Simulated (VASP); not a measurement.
# BaTe: band edges, masses and strain, part 4 of 6

Wanted: where the band edges of BaTe lie, how heavy the carriers are and how strain moves the gap. The start is a computed cell from the Materials Project.

VASP 6.6.1, plane waves and PAW; the level of theory is named at each step.

So far, least gap on mesh and path (eV): step 3 (bands on a dense mesh, LDA) 0.667; step 5 (bands with spin-orbit coupling, LDA, spin-orbit coupling) 0.624.

## Step 7: Dielectric tensor, Born charges and zone-centre modes (continued)

Level of this step: LDA; plane waves and PAW (Ba_sv, Te) (VASP).

Lines of the infrared spectrum (strongest = 100):

```csv
position (cm⁻¹),lines merged,"squared mode dipole, relative"
52,3,100
```

Transverse limit, no LO-TO splitting. The modes at Γ (shares of kinetic energy by element, %):

```csv
mode,frequency (cm⁻¹),symmetry,IR,Ba %,Te %
1,-0.2,acoustic,1.3e-6,52,48
2,-0.2,acoustic,1.3e-6,52,48
3,-0.2,acoustic,1.3e-6,52,48
4,52.0,T1u,0.15,48,52
5,52.0,T1u,0.15,48,52
6,52.0,T1u,0.15,48,52
```

Displacements in mode 6 (52.0 cm⁻¹), the largest set to 1:
```
Ba1 -0.93  0.02  0.45
Te2  1.00 -0.02 -0.48
```

## Step 8: Bands on the mesh of the strain series

The unstrained gap is taken on the mesh of the strained cells, so that mesh errors cancel.

File INCAR:

```
SYSTEM = BaTe
PREC = Accurate
ENCUT = 400
EDIFF = 1E-06
NELM = 100
ISMEAR = 0
SIGMA = 0.02
LREAL = .FALSE.
ALGO = Normal
GGA = CA
NBANDS = 20
LORBIT = 11
LWAVE = .FALSE.
LCHARG = .FALSE.
KPAR = 4
ISIF = 2
```

File POSCAR:

```
BaTe
1.0
    4.2624660000      0.0000000000      0.0000000000
    0.0000000000      4.2624660000      0.0000000000
    0.0000000000      0.0000000000      4.2624660000
Ba Te
1 1
Direct
    0.0000000000      0.0000000000      0.0000000000
    0.5000000000      0.5000000000      0.5000000000
```

File KPOINTS:

```
Automatic mesh
0
Gamma
6 6 6
0 0 0
```

File KPOINTS_OPT:

```
Line mode
16
Line-mode
Reciprocal
  0.00000000   0.00000000   0.00000000 GAMMA
  0.00000000   0.50000000   0.00000000 X

  0.00000000   0.50000000   0.00000000 X
  0.50000000   0.50000000   0.00000000 M

  0.50000000   0.50000000   0.00000000 M
  0.00000000   0.00000000   0.00000000 GAMMA

  0.00000000   0.00000000   0.00000000 GAMMA
  0.50000000   0.50000000   0.50000000 R

  0.50000000   0.50000000   0.50000000 R
  0.00000000   0.50000000   0.00000000 X

  0.50000000   0.50000000   0.00000000 M
  0.50000000   0.50000000   0.50000000 R
```

PAW data sets: Ba_sv and Te (LDA family, release 64).

Run with:

```
mpirun -np 4 vasp_std
```

Output:

```text
[... set-up lines as in an earlier step ...]
 entering main loop
       N       E                     dE             d eps       ncg     rms          rms(c)
DAV:   1     0.606879130977E+02    0.60688E+02   -0.52839E+03   800   0.549E+02
DAV:   2    -0.618436531036E+01   -0.66872E+02   -0.62439E+02  1092   0.122E+02
DAV:   3    -0.940220813734E+01   -0.32178E+01   -0.31893E+01  1008   0.249E+01
DAV:   4    -0.946433994802E+01   -0.62132E-01   -0.62093E-01  1036   0.346E+00
DAV:   5    -0.946529247397E+01   -0.95253E-03   -0.95251E-03   968   0.365E-01    0.369E+00
DAV:   6    -0.933249161019E+01    0.13280E+00   -0.56477E-02   876   0.141E+00    0.226E+00
DAV:   7    -0.931158424123E+01    0.20907E-01   -0.45672E-02  1024   0.113E+00    0.723E-01
DAV:   8    -0.931089257566E+01    0.69167E-03   -0.10551E-02   864   0.441E-01    0.198E-01
DAV:   9    -0.931083094564E+01    0.61630E-04   -0.51546E-04   924   0.128E-01    0.945E-02
DAV:  10    -0.931075566749E+01    0.75278E-04   -0.16232E-04   904   0.698E-02    0.314E-02
DAV:  11    -0.931075827654E+01   -0.26091E-05   -0.24041E-05   924   0.205E-02    0.240E-02
DAV:  12    -0.931075931985E+01   -0.10433E-05   -0.77558E-07   808   0.373E-03    0.543E-02
DAV:  13    -0.931075799508E+01    0.13248E-05   -0.27344E-06   864   0.597E-03    0.407E-03
DAV:  14    -0.931075800435E+01   -0.92641E-08   -0.13271E-07   500   0.140E-03
   1 F= -.93107580E+01 E0= -.93107580E+01  d E =-.196861E-21
 Start KPOINTS_OPT (optional k-point list driver)
k-point batch [1-20\96]
       N       E                     dE             ncg
DAV:   1    -0.641479120307E+03   -0.43639E+04      800
DAV:   2    -0.201938882346E+04   -0.13779E+04     1076
DAV:   3    -0.209256348352E+04   -0.73175E+02      968
DAV:   4    -0.209442112139E+04   -0.18576E+01     1048
DAV:   5    -0.209445364311E+04   -0.32522E-01      912
DAV:   6    -0.209445463824E+04   -0.99513E-03     1040
DAV:   7    -0.209445467114E+04   -0.32899E-04      832
DAV:   8    -0.209445467228E+04   -0.11410E-05      708
DAV:   9    -0.209445467233E+04   -0.48771E-07      516
[...]
k-point batch [81-96\96]
       N       E                     dE             ncg
DAV:   1     0.618842933624E+03   -0.83355E+04      640
DAV:   2    -0.353707709789E+03   -0.97255E+03      904
DAV:   3    -0.396967274207E+03   -0.43260E+02      856
DAV:   4    -0.397674895231E+03   -0.70762E+00      820
DAV:   5    -0.397689910787E+03   -0.15016E-01      824
DAV:   6    -0.397690099457E+03   -0.18867E-03      820
DAV:   7    -0.397690104990E+03   -0.55327E-05      748
DAV:   8    -0.397690105148E+03   -0.15779E-06      512
```

It took 23 s on 4 MPI ranks of Intel Xeon Platinum 8488C (Sapphire Rapids), shared host; peak memory 0.64 GiB; 88 s of CPU time.

From OUTCAR (step 8):

```text
   k-points           NKPTS =     20   k-points in BZ     NKDIM =     20   number of bands    NBANDS=     20

   NELECT =      16.0000    total number of electrons

 E-fermi :   3.7465

 k-point     2 :       0.1667    0.0000    0.0000
  band No.  band energies     occupation
    ...
      4      -9.4606      2.00000
      5      -6.6098      2.00000
      6       2.0316      2.00000
      7       3.1124      2.00000
      8       3.1124      2.00000
      9       4.4294      0.00000
     10       5.1245      0.00000
     11       6.8139      0.00000
     12       8.1928      0.00000
     13       8.2152      0.00000
    ...

  Total       -1.3779994     -1.3779994     -1.3779994     -0.0000000      0.0000000     -0.0000000
  in kB      -28.5086608    -28.5086608    -28.5086608     -0.0000000      0.0000000     -0.0000000
  external PRESSURE =     -28.5086608 kB  Pullay stress =       0.0000000 kB

  FREE ENERGIE OF THE ION-ELECTRON SYSTEM (eV)
  ---------------------------------------------------
  free  energy   TOTEN  =        -9.3107580043 eV

  energy  without entropy=       -9.3107580043  energy(sigma->0) =       -9.31075800

[... 12 parts as in an earlier step ...]

[... 5 further parts left out ...]
```

This step gave:

* bands: 20
* irreducible k-points: 20
* free energy (TOTEN): -9.311 eV
* Fermi energy: 3.747 eV
* pressure: -2.851 GPa
* least gap on mesh and path: 0.6611 eV
* least direct gap on mesh and path: 0.8370 eV

The electronic bands at the labelled points (eV, zero at the valence-band top; v1 is the highest filled band, c1 the lowest empty one):

```csv
point,v3,v2,v1,c1,c2,c3,c4
Γ,-0.38,-0.38,-0.38,0.66,0.66,2.14,4.49
0.53 of the way,-2.45,-0.66,-0.66,1.02,2.40,4.12,4.69
X,-3.42,-0.88,-0.88,1.43,4.81,4.82,4.82
0.47 of the way,-2.89,-1.50,-0.57,1.61,3.31,3.66,4.19
M,-2.04,-2.04,0.00,0.84,2.42,2.85,2.85
0.47 of the way,-2.37,-1.62,-0.55,1.68,2.93,3.40,3.44
Γ,-0.38,-0.38,-0.38,0.66,0.66,2.14,4.49
0.47 of the way,-1.80,-1.72,-1.72,2.47,2.47,3.59,4.61
R,-2.91,-2.91,-2.91,4.65,4.65,4.65,6.21
0.47 of the way,-2.60,-2.21,-1.36,2.43,2.66,3.04,5.54
X,-3.42,-0.88,-0.88,1.43,4.81,4.82,4.82
jump to M,-2.04,-2.04,0.00,0.84,2.42,2.85,2.85
0.47 of the way,-2.47,-2.47,-1.71,2.00,3.50,3.50,4.57
R,-2.91,-2.91,-2.91,4.65,4.65,4.65,6.21
```

Of the projections kept (Ba, Te), the largest for each band there; the rest of the weight can lie on other orbitals:

```csv
point,v3,v2,v1,c1,c2,c3,c4
Γ,Te 0.95,Te 0.95,Te 0.95,Ba 0.95,Ba 0.95,Ba 0.50,Ba 0.96
X,Te 0.78,Te 0.81,Te 0.81,Ba 1.00,Te 1.00,Ba 0.76,Te 0.55
M,Te 0.85,Te 0.85,Te 1.00,Ba 0.93,Ba 0.76,Ba 0.93,Ba 0.93
Γ,Te 0.95,Te 0.95,Te 0.95,Ba 0.95,Ba 0.95,Ba 0.50,Ba 0.96
R,Te 0.76,Te 0.76,Te 0.76,Ba 0.67,Ba 0.67,Ba 0.67,Ba 0.69
X,Te 0.78,Te 0.81,Te 0.81,Ba 1.00,Te 1.00,Ba 0.76,Te 0.55
```

Between step 3 and this run (k-mesh 6×6×6 and points per path segment 16) the value for the least gap on mesh and path moves from 0.667 eV to 0.661 eV.

## Step 9: Strained cell, atoms relaxed, strain hydrostatic -0.5 %

Strain can move atoms inside the cell where symmetry leaves them free, so a relaxation comes before the gap is read.

Edit INCAR of step 8 so:

```diff
@@ -10,3 +10,3 @@
 GGA = CA
-NBANDS = 20
+NBANDS = 14
 LORBIT = 11
@@ -15,2 +15,5 @@
 KPAR = 4
+IBRION = 2
+NSW = 30
 ISIF = 2
+EDIFFG = -0.003
```

File POSCAR:

```
BaTe
1.0
    4.2411536700      0.0000000000      0.0000000000
    0.0000000000      4.2411536700      0.0000000000
    0.0000000000      0.0000000000      4.2411536700
Ba Te
1 1
Direct
    0.0000000000      0.0000000000      0.0000000000
    0.5000000000      0.5000000000      0.5000000000
```

KPOINTS is that of step 8.

Run with:

```
mpirun -np 4 vasp_std
```

Output:

```text
[... set-up lines as in an earlier step ...]
 entering main loop
       N       E                     dE             d eps       ncg     rms          rms(c)
DAV:   1     0.731332700529E+02    0.73133E+02   -0.55528E+03   560   0.790E+02
DAV:   2    -0.490977079631E+01   -0.78043E+02   -0.71882E+02   730   0.154E+02
DAV:   3    -0.938322527391E+01   -0.44735E+01   -0.44342E+01   778   0.391E+01
DAV:   4    -0.947882934903E+01   -0.95604E-01   -0.95577E-01   720   0.581E+00
DAV:   5    -0.948006786474E+01   -0.12385E-02   -0.12385E-02   804   0.598E-01    0.377E+00
DAV:   6    -0.935088130702E+01    0.12919E+00   -0.11511E-01   704   0.199E+00    0.238E+00
DAV:   7    -0.933059337183E+01    0.20288E-01   -0.86380E-02   726   0.166E+00    0.699E-01
DAV:   8    -0.932987862999E+01    0.71474E-03   -0.15704E-02   662   0.674E-01    0.164E-01
DAV:   9    -0.932984372678E+01    0.34903E-04   -0.12020E-03   680   0.219E-01    0.679E-02
DAV:  10    -0.932975599510E+01    0.87732E-04   -0.23547E-04   680   0.104E-01    0.158E-02
DAV:  11    -0.932976330462E+01   -0.73095E-05   -0.67666E-05   664   0.405E-02    0.175E-02
DAV:  12    -0.932975911087E+01    0.41937E-05   -0.76875E-06   698   0.157E-02    0.992E-03
DAV:  13    -0.932975759938E+01    0.15115E-05   -0.26693E-06   676   0.812E-03    0.473E-03
DAV:  14    -0.932975743953E+01    0.15985E-06   -0.40933E-07   358   0.316E-03
   1 F= -.93297574E+01 E0= -.93297574E+01  d E =-.932976E+01
 curvature:   0.00 expect dE= 0.000E+00 dE for cont linesearch  0.000E+00
 trial: gam= 0.00000 g(F)=  0.000E+00 g(S)=  0.000E+00 ort = 0.000E+00 (trialstep = 0.100E+01)
 search vector abs. value=  0.100E-09
 reached required accuracy - stopping structural energy minimisation
```

It took 6 s on 4 MPI ranks; peak memory 0.55 GiB.

OUTCAR, selected parts (step 9):

```text
   ENCUT  =  400.0 eV  29.40 Ry    5.42 a.u.   6.92  6.92  6.92*2*pi/ulx,y,z

   NELECT =      16.0000    total number of electrons

 E-fermi :   3.8329

 k-point     1 :       0.0000    0.0000    0.0000
  band No.  band energies     occupation
    ...
      4      -9.3334      2.00000
      5      -6.7346      2.00000
      6       3.3578      2.00000
      7       3.3578      2.00000
      8       3.3578      2.00000
      9       4.3596      0.00000
     10       4.3596      0.00000
     11       5.9529      0.00000
     12       8.2564      0.00000
     13       8.2564      0.00000
    ...

  Total       -1.1598548     -1.1598548     -1.1598548     -0.0000000      0.0000000      0.0000000
  in kB      -24.3591535    -24.3591535    -24.3591535     -0.0000000      0.0000000      0.0000000
  external PRESSURE =     -24.3591535 kB  Pullay stress =       0.0000000 kB

 POSITION                                       TOTAL-FORCE (eV/Angst)
 -----------------------------------------------------------------------------------
      0.00000      0.00000      0.00000         0.000000      0.000000      0.000000
      2.12058      2.12058      2.12058         0.000000      0.000000      0.000000
 -----------------------------------------------------------------------------------
    total drift:                               -0.000000      0.000000      0.000000

  FREE ENERGIE OF THE ION-ELECTRON SYSTEM (eV)
  ---------------------------------------------------
  free  energy   TOTEN  =        -9.3297574395 eV

  energy  without entropy=       -9.3297574395  energy(sigma->0) =       -9.32975744

[... 5 parts as in an earlier step ...]

[... 12 further parts left out ...]
```

The forces vanish from the start, and no atom moves.

Numbers from this step:

- bands: 14
- free energy (TOTEN): -9.330 eV
- Fermi energy: 3.833 eV
- pressure: -2.436 GPa
- gap on the k-mesh: 0.6258 eV
- least direct gap on the k-mesh: 0.8234 eV

## Step 10: Bands of the strained cell, strain hydrostatic -0.5 %

The gap is read at the strained, relaxed geometry.

Edit INCAR of step 9 so:

```diff
@@ -10,3 +10,3 @@
 GGA = CA
-NBANDS = 14
+NBANDS = 20
 LORBIT = 11
@@ -15,5 +15,2 @@
 KPAR = 4
-IBRION = 2
-NSW = 30
 ISIF = 2
-EDIFFG = -0.003
```

POSCAR is that of step 9.

KPOINTS is that of step 9.

KPOINTS_OPT is that of step 8.

Run with:

```
mpirun -np 4 vasp_std
```

Output:

```text
[... set-up lines as in an earlier step ...]
 entering main loop
       N       E                     dE             d eps       ncg     rms          rms(c)
DAV:   1     0.614327372338E+02    0.61433E+02   -0.52871E+03   800   0.551E+02
DAV:   2    -0.605830480415E+01   -0.67491E+02   -0.63002E+02  1100   0.123E+02
DAV:   3    -0.942240013918E+01   -0.33641E+01   -0.33339E+01  1052   0.255E+01
DAV:   4    -0.947881360779E+01   -0.56413E-01   -0.56360E-01  1052   0.334E+00
DAV:   5    -0.948003485271E+01   -0.12212E-02   -0.12212E-02  1016   0.415E-01    0.377E+00
DAV:   6    -0.935125242740E+01    0.12878E+00   -0.54797E-02   900   0.140E+00    0.231E+00
DAV:   7    -0.933059672510E+01    0.20656E-01   -0.45042E-02  1024   0.113E+00    0.718E-01
DAV:   8    -0.932987389545E+01    0.72283E-03   -0.10198E-02   876   0.441E-01    0.197E-01
DAV:   9    -0.932984443318E+01    0.29462E-04   -0.50943E-04   940   0.129E-01    0.933E-02
DAV:  10    -0.932975503968E+01    0.89394E-04   -0.16868E-04   896   0.719E-02    0.314E-02
DAV:  11    -0.932975759640E+01   -0.25567E-05   -0.25672E-05   936   0.214E-02    0.241E-02
DAV:  12    -0.932975881786E+01   -0.12215E-05   -0.90055E-07   888   0.394E-03    0.570E-02
DAV:  13    -0.932975742875E+01    0.13891E-05   -0.27073E-06   868   0.594E-03    0.355E-03
DAV:  14    -0.932975743934E+01   -0.10591E-07   -0.12212E-07   504   0.136E-03
   1 F= -.93297574E+01 E0= -.93297574E+01  d E =-.222515E-39
 Start KPOINTS_OPT (optional k-point list driver)
k-point batch [1-20\96]
       N       E                     dE             ncg
DAV:   1    -0.577775590377E+03   -0.41146E+04      800
DAV:   2    -0.198030380335E+04   -0.14025E+04     1028
DAV:   3    -0.205569830618E+04   -0.75395E+02     1008
DAV:   4    -0.205772776016E+04   -0.20295E+01     1032
DAV:   5    -0.205776086636E+04   -0.33106E-01      932
DAV:   6    -0.205776185940E+04   -0.99304E-03      996
DAV:   7    -0.205776189400E+04   -0.34602E-04      860
DAV:   8    -0.205776189528E+04   -0.12806E-05      688
DAV:   9    -0.205776189535E+04   -0.62782E-07      524
[...]
k-point batch [81-96\96]
       N       E                     dE             ncg
DAV:   1     0.414121866949E+03   -0.83330E+04      640
DAV:   2    -0.592403259342E+03   -0.10065E+04      904
DAV:   3    -0.637308421369E+03   -0.44905E+02      816
DAV:   4    -0.638185773688E+03   -0.87735E+00      820
DAV:   5    -0.638204980795E+03   -0.19207E-01      808
DAV:   6    -0.638205448250E+03   -0.46746E-03      804
DAV:   7    -0.638205462767E+03   -0.14517E-04      744
DAV:   8    -0.638205463235E+03   -0.46808E-06      560
```

It took 24 s on 4 MPI ranks; peak memory 0.64 GiB; 90 s of CPU time.

OUTCAR, selected parts (step 10):

```text
   NELECT =      16.0000    total number of electrons

 E-fermi :   3.9156

 k-point     1 :       0.0000    0.0000    0.0000
  band No.  band energies     occupation
    ...
      4      -9.3335      2.00000
      5      -6.7345      2.00000
      6       3.3579      2.00000
      7       3.3579      2.00000
      8       3.3579      2.00000
      9       4.3596      0.00000
     10       4.3596      0.00000
     11       5.9529      0.00000
     12       8.2564      0.00000
     13       8.2564      0.00000
    ...

  Total       -1.1604047     -1.1604047     -1.1604047      0.0000000      0.0000000     -0.0000000
  in kB      -24.3707023    -24.3707023    -24.3707023      0.0000000      0.0000000     -0.0000000
  external PRESSURE =     -24.3707023 kB  Pullay stress =       0.0000000 kB

  FREE ENERGIE OF THE ION-ELECTRON SYSTEM (eV)
  ---------------------------------------------------
  free  energy   TOTEN  =        -9.3297574393 eV

  energy  without entropy=       -9.3297574393  energy(sigma->0) =       -9.32975744

[... 10 parts as in an earlier step ...]

[... 8 further parts left out ...]
```

This step gave:

- bands: 20
- Fermi energy: 3.916 eV
- pressure: -2.437 GPa
- least gap on mesh and path: 0.6257 eV
- least direct gap on mesh and path: 0.8233 eV

The electronic bands at the labelled points (eV, zero at the valence-band top; v1 is the highest filled band, c1 the lowest empty one):

```csv
point,v3,v2,v1,c1,c2,c3,c4
Γ,-0.38,-0.38,-0.38,0.63,0.63,2.22,4.52
0.47 of the way,-2.21,-0.62,-0.62,0.91,2.07,3.92,4.69
X,-3.48,-0.90,-0.90,1.41,4.79,4.88,4.90
0.53 of the way,-2.79,-1.65,-0.49,1.54,3.15,3.49,3.96
M,-2.06,-2.06,0.00,0.82,2.44,2.85,2.85
0.47 of the way,-2.41,-1.64,-0.56,1.67,2.96,3.42,3.45
Γ,-0.38,-0.38,-0.38,0.63,0.63,2.22,4.52
0.47 of the way,-1.82,-1.75,-1.75,2.47,2.47,3.62,4.65
R,-2.97,-2.97,-2.97,4.70,4.70,4.70,6.30
0.47 of the way,-2.64,-2.26,-1.37,2.43,2.67,3.06,5.61
X,-3.48,-0.90,-0.90,1.41,4.79,4.88,4.90
jump to M,-2.06,-2.06,0.00,0.82,2.44,2.85,2.85
0.47 of the way,-2.51,-2.51,-1.75,2.01,3.52,3.52,4.63
R,-2.97,-2.97,-2.97,4.70,4.70,4.70,6.30
```

Of the projections kept (Ba, Te), the largest for each band there; the rest of the weight can lie on other orbitals:

```csv
point,v3,v2,v1,c1,c2,c3,c4
Γ,Te 0.95,Te 0.95,Te 0.95,Ba 0.95,Ba 0.95,Ba 0.50,Ba 0.96
X,Te 0.78,Te 0.80,Te 0.80,Ba 1.00,Te 1.00,Ba 0.76,Te 0.55
M,Te 0.85,Te 0.85,Te 1.00,Ba 0.93,Ba 0.76,Ba 0.93,Ba 0.93
Γ,Te 0.95,Te 0.95,Te 0.95,Ba 0.95,Ba 0.95,Ba 0.50,Ba 0.96
R,Te 0.75,Te 0.75,Te 0.75,Ba 0.66,Ba 0.66,Ba 0.66,Ba 0.69
X,Te 0.78,Te 0.80,Te 0.80,Ba 1.00,Te 1.00,Ba 0.76,Te 0.55
```

Between step 8 and this run (strain hydrostatic -0.5 %) the value for the least gap on mesh and path moves from 0.661 eV to 0.626 eV.

## Step 11: Strained cell, atoms relaxed, strain hydrostatic 0.5 %

Edit INCAR of step 10 so:

```diff
@@ -10,3 +10,3 @@
 GGA = CA
-NBANDS = 20
+NBANDS = 14
 LORBIT = 11
@@ -15,2 +15,5 @@
 KPAR = 4
+IBRION = 2
+NSW = 30
 ISIF = 2
+EDIFFG = -0.003
```

File POSCAR:

```
BaTe
1.0
    4.2837783300      0.0000000000      0.0000000000
    0.0000000000      4.2837783300      0.0000000000
    0.0000000000      0.0000000000      4.2837783300
Ba Te
1 1
Direct
    0.0000000000      0.0000000000      0.0000000000
    0.5000000000      0.5000000000      0.5000000000
```

KPOINTS is that of step 10.

Run with:

```
mpirun -np 4 vasp_std
```

Output:

```text
[... set-up lines as in an earlier step ...]
 entering main loop
       N       E                     dE             d eps       ncg     rms          rms(c)
DAV:   1     0.684001601368E+02    0.68400E+02   -0.55376E+03   560   0.787E+02
DAV:   2    -0.527346025074E+01   -0.73674E+02   -0.68048E+02   714   0.152E+02
DAV:   3    -0.936620285492E+01   -0.40927E+01   -0.40633E+01   790   0.369E+01
DAV:   4    -0.944600193350E+01   -0.79799E-01   -0.79787E-01   740   0.557E+00
[...]
DAV:  11    -0.928869137103E+01   -0.84091E-05   -0.91018E-05   664   0.446E-02    0.180E-02
DAV:  12    -0.928868420487E+01    0.71662E-05   -0.16142E-05   704   0.214E-02    0.479E-03
DAV:  13    -0.928868389412E+01    0.31075E-06   -0.18969E-06   636   0.616E-03
   1 F= -.92886839E+01 E0= -.92886839E+01  d E =-.928868E+01
[...]
reached required accuracy - stopping structural energy minimisation
```

Elapsed: 5.4 s, on 4 MPI ranks; peak memory 0.56 GiB; 19 s of CPU time.

From OUTCAR (step 11):

```text
  Total       -1.5844441     -1.5844441     -1.5844441     -0.0000000     -0.0000000     -0.0000000
  in kB      -32.2928626    -32.2928626    -32.2928626     -0.0000000     -0.0000000     -0.0000000
  external PRESSURE =     -32.2928626 kB  Pullay stress =       0.0000000 kB

 POSITION                                       TOTAL-FORCE (eV/Angst)
 -----------------------------------------------------------------------------------
      0.00000      0.00000      0.00000         0.000000      0.000000      0.000000
      2.14189      2.14189      2.14189         0.000000      0.000000      0.000000
 -----------------------------------------------------------------------------------
    total drift:                               -0.000000      0.000000      0.000000

  FREE ENERGIE OF THE ION-ELECTRON SYSTEM (eV)
  ---------------------------------------------------
  free  energy   TOTEN  =        -9.2886838941 eV

  energy  without entropy=       -9.2886838941  energy(sigma->0) =       -9.28868389

[... 2 parts as in an earlier step ...]

[... 2 further parts left out ...]
[key lines of the parts left out:]
E-fermi :   3.6908
```

The forces vanish from the start, and no atom moves.

(Part 4 of 6 ends here.)

[Lines on the potential files, build, host, timing and source positions are cut from VASP's logs without a mark.]

[Logs are printed without paths, hosts, clocks, repeated set-up lines and the standing remarks that a program may print on its own settings, such as how far it seeks lower states.]

[Hosts, paths, dates, database ids (printed as entryN), source tags and the programs' standing remarks are cut or masked in the printed files.]

[In band tables of VASP the shares of atoms and orbitals are scaled to a sum of 1 inside the atoms' spheres.]
